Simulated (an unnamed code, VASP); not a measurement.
# BeCo in two plane-wave programs, part 3 of 3

Wanted: the spread between two codes on one cell, functional and k mesh. The cell is taken from a series of runs on this material, whose earlier steps may have relaxed, scaled, displaced or heated it; both programs get it as it stands.

VASP 6.6.1 and the unnamed code.

So far: unnamed code: relaxation of cell and atoms, PBEsol, pair 1; VASP: relaxation of cell and atoms, PBEsol, pair 1; Comparison; the unnamed code: relaxation of cell and atoms, PBEsol, pair 2; VASP: relaxation of cell and atoms, PBEsol, pair 2; Differences.

### 8. The unnamed code: zone-centre phonons, PBEsol

Level of this step: the unnamed code beside VASP: Kohn-Sham DFT, plane waves, PBEsol (unnamed code).

Second derivatives magnify differences that forces hide, and they need a tight electronic threshold.

The cell is taken from a series of runs on this material, whose earlier steps may have relaxed, scaled, displaced or heated it; both programs get it as it stands.

Input file input.yaml:

```yaml
crystal:
  lattice:
    - [2.5675119103, 0.0, 0.0]
    - [0.0, 2.5675119103, 0.0]
    - [0.0, 0.0, 2.5675119103]
  atoms:
    - { symbol: Be, position: [0.0, 0.0, 0.0] }
    - { symbol: Co, position: [0.5, 0.5, 0.5], spin: -0.45 }
kpoints:
  mp_grid: { grid: [16, 16, 16] }
hamiltonian:
  xc: pbesol
  pseudopotentials: { kind: nc, accuracy: standard }
scf:
  occupations: { method: gaussian, width: 0.15 }
output:
  eigenvalues: true
  populations: true
magnetization:
  spin_polarized: true
phonons:
  method: dfpt
```

The run is started by

```sh
$ dft run input.yaml --threads 4 --pin off --max-ram 7168MiB --backend cpu --events-out ev --progress --plain --runs-dir out
```

Numbers of over 12 decimals in the logs are rounded to 6 here.

The log of the run:

```text
[...]
Crystal: 2 atoms, lattice volume = 16.925 Å³
Basis set: ecut = 1306.14654 eV, 1839 PW (Γ), exchange–correlation on 64×64×64 points (8 copies of the dense FFT grid, shifted against one another)
Bands: 15, of which v1, the nominal top of the filled ones, is band 11 counted from 1 (10 counted from 0)
Symmetry: 48 space group operations
[...]
k-points: 165 of 4096
[...]
ASR residual: 1.008e-3 → 0.000e0 eV/Å²; symmetrization residual: 1.546e-6 eV/Å²
  ASR residual per site (eV/Å²): 1.42e-4 1.01e-3
  Γ frequencies (cm⁻¹): 0.00 0.00 0.00 542.58 542.58 542.58
  non-analytic LO–TO correction: not included (Born effective charges unavailable; polar crystals: no LO–TO splitting at Γ)
--- Löwdin populations: 2 sites ---
  site symbol       q [e]    m [muB]
     0     Be      3.0524     0.0049
     1     Co     17.2138    -0.4201
  spilling = 0.034944 (of n_electrons = 21.000000)
[key lines of the parts left out:]
SCF converged after 4 iterations
Magnetization: -0.3911 μB (10.3044 up, 10.6956 down)
Free energy (F): -4537.102029 eV
Fermi energy:    15.727284 eV
```

The job ended after 57 s (4 threads of Arm Neoverse V2, shared host).

### 9. VASP: zone-centre phonons, PBEsol

The same cell, functional, mesh and smearing now go to VASP, with its own data sets.

Input file INCAR:

```
SYSTEM = BeCo
PREC = Accurate
ENCUT = 600
EDIFF = 1E-08
NELM = 200
ISMEAR = 0
SIGMA = 0.15
LREAL = .FALSE.
ALGO = Normal
GGA = PS
NBANDS = 13
ISPIN = 2
MAGMOM = 0.02 -0.41
LASPH = .TRUE.
LMAXMIX = 4
LORBIT = 11
LWAVE = .FALSE.
LCHARG = .FALSE.
ISIF = 2
IBRION = 8
GGA_COMPAT = .FALSE.
KPAR = 2
```

Input file POSCAR:

```
BeCo
1.0
    2.5675119103      0.0000000000      0.0000000000
    0.0000000000      2.5675119103      0.0000000000
    0.0000000000      0.0000000000      2.5675119103
Be Co
1 1
Direct
    0.0000000000      0.0000000000      0.0000000000
    0.5000000000      0.5000000000      0.5000000000
```

Input file KPOINTS:

```
Automatic mesh
0
Gamma
16 16 16
0 0 0
```

Potentials, in the order of the species: Be and Co (PBE family, release 64).

The run is started by

```sh
$ mpirun -np 2 vasp_std
```

The log of the run:

```text
[... set-up lines as in an earlier step ...]
 entering main loop
       N       E                     dE             d eps       ncg     rms          rms(c)
DAV:   1     0.349010933603E+02    0.34901E+02   -0.57642E+03  8724   0.108E+03
DAV:   2    -0.136737490960E+02   -0.48575E+02   -0.44668E+02  8985   0.188E+02
DAV:   3    -0.154135754781E+02   -0.17398E+01   -0.17100E+01 10480   0.400E+01
DAV:   4    -0.154306365571E+02   -0.17061E-01   -0.17055E-01 10316   0.365E+00
[...]
DAV:  17    -0.123979205908E+02   -0.15710E-06   -0.33539E-07 11363   0.588E-03    0.176E-03
DAV:  18    -0.123979206066E+02   -0.15755E-07   -0.11493E-07  8425   0.348E-03    0.131E-04
DAV:  19    -0.123979206067E+02   -0.97657E-10   -0.30658E-09  4835   0.489E-04
   1 F= -.12397921E+02 E0= -.12388061E+02  d E =-.197191E-01  mag=    -0.3618
 Linear response reoptimize wavefunctions to high precision
DAV:   1    -0.123979206058E+02    0.84276E-09   -0.26358E-10  5845   0.189E-04
DAV:   2    -0.123979206058E+02   -0.96634E-11   -0.29785E-11  4680   0.599E-05
 Linear response DOF=           2
[...]
RMM:   7    -0.880820646916E-02   -0.12717E-05   -0.52799E-08 36196   0.187E-03    0.508E-04
RMM:   8    -0.880855970578E-02   -0.35324E-06   -0.40883E-09 36393   0.758E-04    0.201E-04
RMM:   9    -0.880855792307E-02    0.17827E-08   -0.67608E-10 40468   0.224E-04    0.955E-05
 first order change of Fermi-energy  -0.71146E-03
 force on displaced ion       1 direction 1 :  -8.450   0.000  -0.000
 Linear response progress:
  Degree of freedom:   2/  2
       N       E                     dE             d eps       ncg     rms          rms(c)
RMM:   1    -0.163395416980E+00   -0.16340E+00   -0.99071E-02 29757   0.239E+00
RMM:   2    -0.163505495152E+00   -0.11008E-03   -0.31469E-03 33182   0.522E-01    0.196E-01
RMM:   3    -0.163277165651E+00    0.22833E-03   -0.30618E-04 35490   0.130E-01    0.109E-01
RMM:   4    -0.163352657804E+00   -0.75492E-04   -0.18002E-04 37173   0.946E-02    0.788E-02
[...]
RMM:  11    -0.163454405021E+00    0.21749E-05   -0.98071E-10 39630   0.216E-04    0.234E-05
RMM:  12    -0.163454239805E+00    0.16522E-06   -0.48326E-10 41443   0.722E-05    0.979E-06
RMM:  13    -0.163454245946E+00   -0.61416E-08   -0.40476E-10 41962   0.273E-05    0.552E-06
 first order change of Fermi-energy   0.29655E-02
 force on displaced ion       2 direction 1 :  -8.440  -0.000  -0.000
 Linear response finished
```

OUTCAR, selected parts (step 9):

```text
  Total       -0.0393766     -0.0393766     -0.0393766      0.0000000      0.0000000      0.0000000
  in kB       -3.7274429     -3.7274429     -3.7274429      0.0000000      0.0000000      0.0000000
  external PRESSURE =      -3.7274429 kB  Pullay stress =       0.0000000 kB

 POSITION                                       TOTAL-FORCE (eV/Angst)
 -----------------------------------------------------------------------------------
      0.00000      0.00000      0.00000         0.000000      0.000000      0.000000
      1.28376      1.28376      1.28376         0.000000      0.000000      0.000000
 -----------------------------------------------------------------------------------
    total drift:                                0.000000     -0.000000     -0.000000

 magnetization (x)
# of ion       s       p       d       tot
------------------------------------------
    1        0.005   0.016   0.000   0.021
    2       -0.000  -0.001  -0.383  -0.384
--------------------------------------------------
tot          0.004   0.016  -0.383  -0.363

[... 1 part as in an earlier step ...]

[... 1 further part left out ...]
```

Energies printed during the response cycles are not total energies of the cell.

### 10. Side by side

What differs besides the data sets and the points named for the pairs above, as far as they apply: the data sets hold 21 valence electrons in the unnamed code (on norm-conserving files, of PseudoDojo where its log says so) and 11 in VASP. Total energies have different zeros and are not compared.

Compared:

```
                  quantity  unnamed  VASP  difference
optical mode 1 to 3 (cm⁻¹)   542.6  542.1     +0.08 %
```

Modes are paired by rising frequency, not by their patterns, so a pair may set unlike modes beside each other; they are those without the splitting of longitudinal modes. Moments aren't recorded for both runs of this pair, so they may hold unlike magnetic states.

### 11. Summary of results

| Quantity | Value |
| --- | --- |
| difference in volume (relaxation of cell and atoms, PBEsol, pair 1) | 0.16 % |
| difference in volume (relaxation of cell and atoms, PBEsol, pair 2) | 0.18 % |
| r.m.s. difference of the optical zone-centre modes, each program's sorted by frequency (zone-centre phonons, PBEsol) | 0.46 cm⁻¹ |

**Reading.** The difference in volume is 0.18 % (relaxation of cell and atoms, PBEsol, pair 2), within the 1.2 % picked in this series as the mark of a large difference, as far as the stopping tolerances let one tell. The data sets hold unlike numbers of valence electrons (21 in the unnamed code and 11 in VASP), so part of the differences may come from the potentials. Pairs 1 and 2 hold one cell, so they aren't independent. 1 further pair of this series is not shown here. How closely two codes agree says nothing of how well the functional describes the real material.

[Lines on the potential files, build, host, timing and source positions are cut from VASP's logs without a mark.]

[Logs are printed without paths, hosts, clocks, repeated set-up lines and the standing remarks that a program may print on its own settings, such as how far it seeks lower states.]

[Hosts, paths, dates, database ids (printed as entryN), source tags and the programs' standing remarks are cut or masked in the printed files.]

[VASP runs that did not converge can be left out without a line of their own.]
